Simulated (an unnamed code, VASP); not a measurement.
**Ti (Titanium) in two plane-wave programs**

One calculation is typed for both programs; each brings its own data sets. How far apart do they land? The cell is taken from a series of runs on this material, whose earlier steps may have relaxed, scaled, displaced or heated it; both programs get it as it stands.

Program: the unnamed code. Level of theory: plane waves, with VASP 6.6.1 beside it; PBEsol. Results are calculated unless marked as measured.

### 1. Starting point

The structure is tetragonal, space group I4/mmm (No. 139). The conventional cell has a = 4.538 Å, b = 4.538 Å, c = 6.418 Å, α = 90.00°, β = 90.00°, γ = 90.00°. Ti has 8 Ti at 2.73 to 2.83 Å nearest. Nearest to Ti lie 9 Ti at 2.73 to 3.05 Å.

Structure file:

```cif
data_structure
_symmetry_space_group_name_H-M 'I4/mmm'
_symmetry_Int_Tables_number 139
_cell_length_a 4.5381
_cell_length_b 4.5381
_cell_length_c 6.4178
_cell_angle_alpha 90.000
_cell_angle_beta 90.000
_cell_angle_gamma 90.000
_cell_volume 132.17
loop_
_atom_site_label
_atom_site_type_symbol
_atom_site_symmetry_multiplicity
_atom_site_Wyckoff_symbol
_atom_site_fract_x
_atom_site_fract_y
_atom_site_fract_z
_atom_site_occupancy
Ti1 Ti 4 c 0.00000 0.50000 0.00000 1
Ti2 Ti 4 e 0.50000 0.50000 0.23753 1
```

### 2. The unnamed code: single point, PBEsol, pair 1

The unnamed code runs on its default PAW (the set named soft_2) files.

With cell and atoms fixed, the geometry can't cause a difference; cores, projectors, grids and the points listed under the comparison can.

Contents of input.yaml:

```yaml
crystal:
  lattice:
    - [0.0, 3.2088908062, 3.2088908062]
    - [3.2088908062, 0.0, 3.2088908062]
    - [3.2088908062, 3.2088908062, 0.0]
  atoms:
    - { symbol: Ti, position: [0.0, 0.0, 0.0] }
    - { symbol: Ti, position: [0.2624653665, 0.2375346335, 0.2375346335] }
    - { symbol: Ti, position: [0.5, 0.5, 0.5] }
    - { symbol: Ti, position: [0.7375346335, 0.7624653665, 0.7624653665] }
kpoints:
  mp_grid: { grid: [12, 12, 12] }
hamiltonian:
  xc: pbesol
scf:
  occupations: { method: methfessel_paxton, width: 0.2 }
output:
  forces: true
  stress: true
  eigenvalues: true
```

The run is started by

```sh
$ dft run input.yaml --threads 4 --pin off --max-ram 7168MiB --backend cpu --events-out ev --progress --plain --runs-dir out
```

Numbers of over 12 decimals in the logs are rounded to 6 here.

Log:

```text
Engine: dft, aarch64-unknown-linux-gnu
Pseudopotentials: kind: paw
Pseudopotential: Ti, paw, valence charge 12, recommended cutoff 420 eV (normal), Ti.paw
Functional definition: PBEsol
  exchange = pbesol_x
  correlation = pbesol_c
Crystal: 4 atoms, lattice volume = 66.084 Å³
Basis set: ecut = 420 eV, 1291 PW (Γ), exchange–correlation on 64×64×64 points (8 copies of the dense FFT grid, shifted against one another)
Bands: 29, of which v1, the nominal top of the filled ones, is band 24 counted from 1 (23 counted from 0)
Symmetry: 16 space group operations
Space group: I4/mmm (ITA 139), of the structure as read, at distance tolerance 4.0e-5 Å
k-points: 163 of 1728
Non-local potential: Ti, projectors of the file, l = 0: 3, l = 1: 2, l = 2: 3, l = 3: 1
PAW form: soft (Blöchl's): semilocal exchange-correlation on the pseudo side does not see the compensation charge
PAW frozen core: Ti, regenerated for the run's functional, and the local potential with it (the file was generated under x = pbe(κ = 0.804, μ = 0.219515), c = pbe(β = 0.066725))
PAW one-centre angular grid: Ti, 590 points (default); XC on 64 Gauss nodes
Initial density: superposition of atomic densities (neutral atoms: chi_scale 0, normalization atom), corrected by the library's trained network
Initial wavefunctions: pseudopotential atomic-orbital guess
Functional: x = pbesol(κ = 0.804, μ = 0.123457), c = pbesol(β = 0.046)
SCF iter   1: F=—  HF=-9895.185883 eV  |F-HF|=—  |Δ(HF+E_count)|=         —  Δρ=6.36e-3  dr2=1.81e-2  ethr=1.77e-3  ⟨swp⟩=4.0  Hψ=17745  notcnv=0
preconditioner: auto → Kerker (q_TF=auto, 2.587 Å⁻¹)  [metal: Δε(μ)=0.004 eV  Ē_g=2.370 eV  σ=0.200 eV  W_gap=0.02  n_scr=14 (ndim 8)  ℏωp=18.3 eV  f_vac=0.000  D(μ)=8.22/eV (n_scr^D=112)]
SCF iter   2: F=—  HF=-9895.180852 eV  |F-HF|=—  |Δ(HF+E_count)|=   5.03e-3  S|Δr|=    0.00e0  Δρ=2.73e-3  dr2=2.86e-3  ethr=3.77e-5  ⟨swp⟩=2.2  Hψ=7742  notcnv=0
SCF iter   3: F=—  HF=-9895.180347 eV  |F-HF|=—  |Δ(HF+E_count)|=   5.05e-4  S|Δr|=    0.00e0  Δρ=6.60e-4  dr2=1.79e-4  ethr=5.96e-6  ⟨swp⟩=2.9  Hψ=8713  notcnv=0
SCF iter   4: F=—  HF=-9895.180356 eV  |F-HF|=—  |Δ(HF+E_count)|=   9.37e-6  S|Δr|=    0.00e0  Δρ=2.07e-4  dr2=2.80e-5  ethr=3.74e-7  ⟨swp⟩=2.0  Hψ=5755  notcnv=0
SCF iter   5: F=—  HF=-9895.180356 eV  |F-HF|=—  |Δ(HF+E_count)|=   1.25e-7  S|Δr|=    0.00e0  Δρ=4.17e-5  dr2=1.15e-6  ethr=5.83e-8  ⟨swp⟩=2.0  Hψ=5842  notcnv=0
SCF iter   6: F=-9895.180356 eV  HF=-9895.180356 eV  |F-HF|=6.44e-9  |Δ(HF+E_count)|=   4.89e-8  S|Δr|=    0.00e0  Δρ=5.93e-6  dr2=1.85e-8  ethr=2.08e-10  ⟨swp⟩=2.9  Hψ=15954  notcnv=0
SCF 1 converged in 6 iterations: F = -9895.180356 eV  dr2 = 1.85e-8
  greatest PAW one-centre occupation: 0.999 electrons in one spin orbital (limit 2), on the Ti atom at site 0 (counted from 0), in its partial waves of l = 0
SCF converged after 6 iterations
Stability not checked: this state was not tested for a lower state beside it, because cold or Methfessel-Paxton smearing, or corrected tetrahedra, fill the levels in a way that the test cannot read (fill_not_monotonic; see scf.lower_state_search)
Free energy (F): -9895.180356 eV
Harris-Foulkes:  -9895.180356 eV  (|F-HF|=6.44e-9)
Internal energy: -9895.181675 eV  (E = F + TS)
E sigma→0 (E₀):  -9895.180686 eV
Entropy (-TS):   0.001319 eV (0.330 meV/atom)
Fermi energy:    13.787982 eV
--- Per-component energies (eV) ---
  E_band       = -587.235250
  E_kinetic    = 1094.892679
  E_local      = -3151.816948  (includes V_loc(G=0)·N_el)
  E_nonlocal   = 39.223769
  E_hartree    = 1301.260312
  E_xc         = -388.031815
  E_vxc        = -487.679478  (∫ρ·V_xc dr)
  E_paw        = -4091.379650  (= ΣΔE_a)
  E_vpaw       = -684.379473  (= ΣTr[D̂ρ^β])
  E_aug_tail   = 0.000463  (compensation charges beyond the density's cutoff)
  E_ewald      = -4699.888023
  E_core_change = 0.557537  (= ΣΔE_core)
  E_smearing   = 0.001319  (= −TS)
  E_closure    = -0.000000  (closes the sum)
  Σ components = -9895.180356   (vs F -9895.180356, Δ=0.00e0)
--- Forces (eV/Å), atoms counted from 1 ---
  atom   1  Ti     0.00000000    -0.00000000    -0.00000000
  atom   2  Ti    -0.10360275     0.00000000    -0.00000000
  atom   3  Ti     0.00000000     0.00000000     0.00000000
  atom   4  Ti     0.10360275    -0.00000000    -0.00000000
  max |Σ_I F_I| component: 6.94e-18 eV/Å
--- Stress (GPa, compression-positive) ---
        0.103553       0.000000       0.000000
        0.000000       0.250098       0.000000
        0.000000       0.000000       0.250098
  P = ⅓ Tr σ = 0.2012 GPa (2.012 kbar)
--- Band table (eV; the first three rows and the last of 163) ---
  k-point 0: bands = [... 20 lower, 13.1486, 13.1606, 13.1606, 13.1639, 13.1759, 14.7867, 14.8359, 14.8359, ... 1 higher]
  k-point 1: bands = [... 20 lower, 13.0942, 13.1034, 13.2248, 13.2305, 13.2409, 14.7671, 14.8017, 14.9066, ... 1 higher]
  k-point 2: bands = [... 20 lower, 13.0686, 13.0734, 13.0847, 13.2934, 13.3024, 14.6658, 14.6935, 15.1501, ... 1 higher]
  k-point 162: bands = [... 20 lower, 13.6084, 13.6084, 13.7787, 13.7975, 13.8374, 14.0816, 14.1203, 14.1203, ... 1 higher]
```

Run time: 3.5 s. Hardware: 4 threads of Arm Neoverse V2, shared host; peak memory 0.51 GiB.

The run ends at a pressure of 0.20 GPa, with forces up to 0.10 eV/Å.

### 3. VASP: single point, PBEsol, pair 1

The same cell, functional, mesh and smearing now go to VASP, with its own data sets.

Lines of VASP's logs that name or quote its potential files are left out.

Contents of INCAR:

```
SYSTEM = Ti
PREC = Accurate
ENCUT = 500
EDIFF = 1E-06
NELM = 120
ISMEAR = 1
SIGMA = 0.2
LREAL = .FALSE.
ALGO = Normal
GGA = PS
NBANDS = 30
LASPH = .TRUE.
LORBIT = 11
LWAVE = .FALSE.
LCHARG = .FALSE.
ISIF = 2
GGA_COMPAT = .FALSE.
KPAR = 2
```

Contents of POSCAR:

```
Ti
1.0
    0.0000000000      3.2088908062      3.2088908062
    3.2088908062      0.0000000000      3.2088908062
    3.2088908062      3.2088908062      0.0000000000
Ti
4
Direct
    0.0000000000      1.0000000000      0.0000000000
    0.2624653665      0.2375346335      0.2375346335
    0.5000000000      0.5000000000      0.5000000000
    0.7375346335      0.7624653665      0.7624653665
```

Contents of KPOINTS:

```
Automatic mesh
0
Gamma
12 12 12
0 0 0
```

The projector-augmented-wave data sets are Ti_sv (PBE family, release 64).

The run is started by

```sh
$ mpirun -np 2 vasp_std
```

Log:

```text
[banner, memory and clock lines left out]
running    2 mpi-ranks, on    1 nodes
 distrk:  each k-point on    1 cores,    2 groups
 distr:  one band on    1 cores,    1 groups

 POSCAR found type information on POSCAR Ti
 POSCAR found :  1 types and       4 ions
|                                                                             |
|               ----> ADVICE to this user running VASP <----                  |
|                                                                             |
|     You enforced a specific xc type in the INCAR file but a different       |
|     [... a line on the potential file left out ...]
|     I HOPE YOU KNOW WHAT YOU ARE DOING!                                     |
|                                                                             |

 LDA part: xc-table for (Slater+PW92), standard interpolation
 POSCAR, INCAR and KPOINTS ok, starting setup
 FFT: planning ... GRIDC
 FFT: planning ... GRID_SOFT
 FFT: planning ... GRID
 WAVECAR not read
 entering main loop
       N       E                     dE             d eps       ncg     rms          rms(c)
DAV:   1     0.605246796308E+03    0.60525E+03   -0.23972E+04  9780   0.196E+03
DAV:   2     0.390952739902E+02   -0.56615E+03   -0.55504E+03  9810   0.579E+02
DAV:   3    -0.301521471148E+02   -0.69247E+02   -0.66230E+02 16766   0.173E+02
DAV:   4    -0.369370334767E+02   -0.67849E+01   -0.67052E+01 14768   0.499E+01
DAV:   5    -0.372414157771E+02   -0.30438E+00   -0.30417E+00 15392   0.921E+00    0.182E+01
DAV:   6    -0.328846351057E+02    0.43568E+01   -0.15804E+01 11918   0.361E+01    0.436E+00
DAV:   7    -0.329010555489E+02   -0.16420E-01   -0.16394E+00 13918   0.843E+00    0.287E+00
DAV:   8    -0.329658891721E+02   -0.64834E-01   -0.47840E-01 12876   0.869E+00    0.160E+00
DAV:   9    -0.329671776173E+02   -0.12884E-02   -0.36591E-01 12686   0.730E+00    0.938E-01
DAV:  10    -0.329510899273E+02    0.16088E-01   -0.83469E-02 12372   0.325E+00    0.106E-01
DAV:  11    -0.329519480757E+02   -0.85815E-03   -0.94645E-03 13288   0.807E-01    0.149E-01
DAV:  12    -0.329520921873E+02   -0.14411E-03   -0.11626E-03 13442   0.371E-01    0.280E-02
DAV:  13    -0.329520662618E+02    0.25926E-04   -0.11876E-04 12868   0.130E-01    0.624E-03
DAV:  14    -0.329520667349E+02   -0.47314E-06   -0.11541E-05 13000   0.289E-02    0.397E-03
DAV:  15    -0.329520674837E+02   -0.74879E-06   -0.14440E-06  7778   0.163E-02
   1 F= -.32952067E+02 E0= -.32952517E+02  d E =0.134820E-02
```

Hardware: 2 MPI ranks of Intel Xeon 6975P-C (Granite Rapids), shared host.

From OUTCAR (step 3):

```text
ion  position               nearest neighbor table
   1  0.000  0.000  0.000-   2 2.73   4 2.73   4 2.73   2 2.73   4 2.83   2 2.83   2 2.83   4 2.83

  LATTYP: Found a face centered cubic cell.
 ALAT       =     6.4177816124

 Subroutine GETGRP returns: Found 16 space group operations
 (whereof  8 operations were pure point group operations)

The static configuration has the point symmetry D_2h.
 The point group associated with its full space group is D_4h.

 Found    163 irreducible k-points:

   k-points           NKPTS =    163   k-points in BZ     NKDIM =    163   number of bands    NBANDS=     30

   dimension x,y,z NGX =    36 NGY =   36 NGZ =   36
   dimension x,y,z NGXF=    72 NGYF=   72 NGZF=   72

   ENCUT  =  500.0 eV  36.75 Ry    6.06 a.u.   8.27  8.27  8.27*2*pi/ulx,y,z

   NELECT =      48.0000    total number of electrons

 k-points in reciprocal lattice and weights: Automatic mesh
   0.00000000  0.00000000  0.00000000       0.001
   0.08333333  0.00000000  0.00000000       0.005
   0.16666667  0.00000000  0.00000000       0.005
   0.25000000  0.00000000  0.00000000       0.005
   0.33333333  0.00000000  0.00000000       0.005
   0.41666667  0.00000000  0.00000000       0.005
   0.50000000  0.00000000  0.00000000       0.002
   0.08333333  0.08333333  0.00000000       0.002
   0.00000000  0.08333333  0.08333333       0.001
[...]
-0.25000000  0.50000000  0.25000000       0.002
   0.50000000  0.25000000 -0.25000000       0.001

 average (electrostatic) potential at core
       1 -71.5707       2 -71.5443       3 -71.5707       4 -71.5443

 E-fermi :   8.4825

 k-point     1 :       0.0000    0.0000    0.0000
  band No.  band energies     occupation
    ...
     21       7.8453      2.00006
     22       7.8574      2.00009
     23       7.8574      2.00009
     24       7.8604      2.00010
     25       7.8726      2.00014
     26       9.4752     -0.00000
     27       9.5244     -0.00000
     28       9.5244     -0.00000
     29      11.3665     -0.00000
     30      11.4116     -0.00000

 k-point     2 :       0.0833    0.0000    0.0000
  band No.  band energies     occupation
    ...
     21       7.7907      2.00001
     22       7.7998      2.00002
     23       7.9214      2.00053
     24       7.9276      2.00062
     25       7.9378      2.00081
     26       9.4558     -0.00000
     27       9.4904     -0.00000
     28       9.5949     -0.00000
     29      11.3393     -0.00000
     30      11.3840     -0.00000

 k-point     3 :       0.1667    0.0000    0.0000
  band No.  band energies     occupation
    ...
     21       7.7636      2.00000
     22       7.7695      2.00001
     23       7.7805      2.00001
     24       7.9907      2.00278
     25       7.9996      2.00336
     26       9.3550     -0.00000
     27       9.3827     -0.00000
     28       9.8376     -0.00000
     29      11.2766     -0.00000
     30      11.3245     -0.00000

  Total       -0.0799426     -0.0162636     -0.0162636      0.0000000     -0.0000000     -0.0000000
  in kB       -1.9381785     -0.3943055     -0.3943055      0.0000000     -0.0000000     -0.0000000
  external PRESSURE =      -0.9089298 kB  Pullay stress =       0.0000000 kB

  energy-cutoff  :      500.00
  volume of cell :       66.08
      direct lattice vectors                 reciprocal lattice vectors
     0.000000000  3.208890806  3.208890806    -0.155817081  0.155817081  0.155817081
     3.208890806  0.000000000  3.208890806     0.155817081 -0.155817081  0.155817081
     3.208890806  3.208890806  0.000000000     0.155817081  0.155817081 -0.155817081

 POSITION                                       TOTAL-FORCE (eV/Angst)
 -----------------------------------------------------------------------------------
      0.00000      0.00000      0.00000        -0.000000     -0.000000      0.000000
      1.52445      1.60445      1.60445        -0.102902     -0.000000      0.000000
      3.20889      3.20889      3.20889        -0.000000      0.000000     -0.000000
      4.89334      4.81334      4.81334         0.102902     -0.000000      0.000000
 -----------------------------------------------------------------------------------
    total drift:                               -0.000000     -0.000000      0.000000

  FREE ENERGIE OF THE ION-ELECTRON SYSTEM (eV)
  ---------------------------------------------------
  free  energy   TOTEN  =       -32.9520674837 eV

  energy  without entropy=      -32.9534156857  energy(sigma->0) =      -32.95251688

 total charge
# of ion       s       p       d       tot
------------------------------------------
    1        2.255   6.119   1.956  10.330
    2        2.255   6.120   1.960  10.335
    3        2.255   6.119   1.956  10.330
    4        2.255   6.120   1.960  10.335
--------------------------------------------------
tot          9.020  24.479   7.831  41.330

[... 3 further parts left out ...]
```

The run ends at a pressure of -0.09 GPa, with forces up to 0.10 eV/Å.

### 4. Side by side

Known differences besides the potentials themselves: the cutoff is 420 eV in the unnamed code and 500 eV in VASP; the unnamed code makes its cores anew for this functional, VASP keeps those of its PBE data sets. Total energies have different zeros and are not compared.

Compared:

| quantity | unnamed code | VASP | difference |
| --- | --- | --- | --- |
| pressure (GPa) | 0.20 | -0.09 | +0.29 |

Forces (eV/Å; atoms numbered as in POSCAR):

| atom | unnamed code x, y, z | VASP x, y, z |
| --- | --- | --- |
| Ti1 | 0.000, 0.000, 0.000 | 0.000, 0.000, 0.000 |
| Ti2 | -0.104, 0.000, 0.000 | -0.103, 0.000, 0.000 |
| Ti3 | 0.000, 0.000, 0.000 | 0.000, 0.000, 0.000 |
| Ti4 | 0.104, 0.000, 0.000 | 0.103, 0.000, 0.000 |

The forces differ by 0.3 meV/Å r.m.s., which is 0.7 % of the r.m.s. force of 0.042 eV/Å (both taken over all components).

### 5. VASP: single point, PBEsol, pair 2

A single point takes one fixed geometry, so differences don't come from the geometry; what else differs is listed under the comparison.

INCAR is that of step 3.

Contents of POSCAR:

```
Ti
1.0
    0.0000000000      3.2088908062      3.2088908062
    3.2088908062      0.0000000000      3.2088908062
    3.2088908062      3.2088908062      0.0000000000
Ti
4
Direct
    0.0000000000      1.0000000000      0.0000000000
    0.2718143914      0.2281856086      0.2281856086
    0.5000000000      0.5000000000      0.5000000000
    0.7281856086      0.7718143914      0.7718143914
```

KPOINTS is that of step 3.

The run is started by

```sh
$ mpirun -np 2 vasp_std
```

Log:

```text
[banner, memory and clock lines left out]
running    2 mpi-ranks, on    1 nodes
[...]
[... a notice as in an earlier step ...]

 LDA part: xc-table for (Slater+PW92), standard interpolation
 POSCAR, INCAR and KPOINTS ok, starting setup
[...]
entering main loop
       N       E                     dE             d eps       ncg     rms          rms(c)
DAV:   1     0.605834019124E+03    0.60583E+03   -0.23980E+04  9780   0.196E+03
DAV:   2     0.392936683374E+02   -0.56654E+03   -0.55542E+03  9822   0.579E+02
DAV:   3    -0.300530535675E+02   -0.69347E+02   -0.66301E+02 16766   0.173E+02
DAV:   4    -0.368840978501E+02   -0.68310E+01   -0.67360E+01 14710   0.501E+01
[...]
DAV:  13    -0.329595117480E+02    0.31270E-04   -0.13924E-04 14812   0.949E-02    0.157E-02
DAV:  14    -0.329595079911E+02    0.37568E-05   -0.26693E-05 12962   0.663E-02    0.407E-03
DAV:  15    -0.329595081378E+02   -0.14668E-06   -0.18857E-06  7662   0.132E-02
   1 F= -.32959508E+02 E0= -.32960310E+02  d E =0.240460E-02
```

OUTCAR, selected parts (step 5):

```text
  Total        0.0297703      0.1478460      0.1478460      0.0000000     -0.0000000     -0.0000000
  in kB        0.7217699      3.5844730      3.5844730      0.0000000     -0.0000000     -0.0000000
  external PRESSURE =       2.6302386 kB  Pullay stress =       0.0000000 kB

 POSITION                                       TOTAL-FORCE (eV/Angst)
 -----------------------------------------------------------------------------------
      0.00000      0.00000      0.00000        -0.000000     -0.000000      0.000000
      1.46445      1.60445      1.60445         0.020922     -0.000000      0.000000
      3.20889      3.20889      3.20889        -0.000000      0.000000     -0.000000
      4.95334      4.81334      4.81334        -0.020922     -0.000000      0.000000
 -----------------------------------------------------------------------------------
    total drift:                               -0.000000     -0.000000     -0.000000

  FREE ENERGIE OF THE ION-ELECTRON SYSTEM (eV)
  ---------------------------------------------------
  free  energy   TOTEN  =       -32.9595081378 eV

  energy  without entropy=      -32.9619127382  energy(sigma->0) =      -32.96030967

[... 2 parts as in an earlier step ...]

[... 1 further part left out ...]
[key lines of the parts left out:]
E-fermi :   8.4690
```

The run ends at a pressure of 0.26 GPa, with forces up to 0.021 eV/Å.

### 6. The unnamed code: single point, PBEsol, pair 2

The same cell, functional, mesh and smearing now go to the unnamed code, which takes its cutoff from its data sets.

The cell is taken from a series of runs on this material, whose earlier steps may have relaxed, scaled, displaced or heated it; both programs get it as it stands.

input.yaml, the sections that differ from step 2:

```yaml
crystal:
  lattice:
    - [0.0, 3.2088908062, 3.2088908062]
    - [3.2088908062, 0.0, 3.2088908062]
    - [3.2088908062, 3.2088908062, 0.0]
  atoms:
    - { symbol: Ti, position: [0.0, 0.0, 0.0] }
    - { symbol: Ti, position: [0.2718143914, 0.2281856086, 0.2281856086] }
    - { symbol: Ti, position: [0.5, 0.5, 0.5] }
    - { symbol: Ti, position: [0.7281856086, 0.7718143914, 0.7718143914] }
# kpoints, hamiltonian, scf, output: as in step 2
```

The run is started by

```sh
$ dft run input.yaml --threads 4 --pin off --max-ram 7168MiB --backend cpu --events-out ev --progress --plain --runs-dir out
```

Log:

```text
[...]
Crystal: 4 atoms, lattice volume = 66.084 Å³
Basis set: ecut = 420 eV, 1291 PW (Γ), exchange–correlation on 64×64×64 points (8 copies of the dense FFT grid, shifted against one another)
Bands: 29, of which v1, the nominal top of the filled ones, is band 24 counted from 1 (23 counted from 0)
Symmetry: 16 space group operations
[...]
k-points: 163 of 1728
[...]
k-point 0: bands = [... 20 lower, 13.1297, 13.1600, 13.1600, 13.1743, 13.2092, 14.7149, 14.8661, 14.8661, ... 1 higher]
  k-point 1: bands = [... 20 lower, 13.0830, 13.1084, 13.2212, 13.2283, 13.2539, 14.7130, 14.8320, 14.9266, ... 1 higher]
  k-point 2: bands = [... 20 lower, 13.0576, 13.0604, 13.0985, 13.2829, 13.3113, 14.6358, 14.7247, 15.1615, ... 1 higher]
  k-point 162: bands = [... 20 lower, 13.4187, 13.4187, 13.7381, 13.7686, 13.8105, 14.1630, 14.2661, 14.2661, ... 1 higher]
[key lines of the parts left out:]
SCF converged after 6 iterations
Free energy (F): -9895.187808 eV
Fermi energy:    13.775195 eV
P = ⅓ Tr σ = 0.5540 GPa (5.540 kbar)
```

It took 3.5 s on 4 threads of Arm Neoverse V2, shared host; peak memory 0.52 GiB.

The run ends at a pressure of 0.55 GPa, with forces up to 0.022 eV/Å.

(Continued in part 2 of 2.)

[Lines on the potential files, build, host, timing and source positions are cut from VASP's logs without a mark.]

[Logs are printed without paths, hosts, clocks, repeated set-up lines and the standing remarks that a program may print on its own settings, such as how far it seeks lower states.]

[Hosts, paths, dates, database ids (printed as entryN), source tags and the programs' standing remarks are cut or masked in the printed files.]

[VASP runs that did not converge can be left out without a line of their own.]
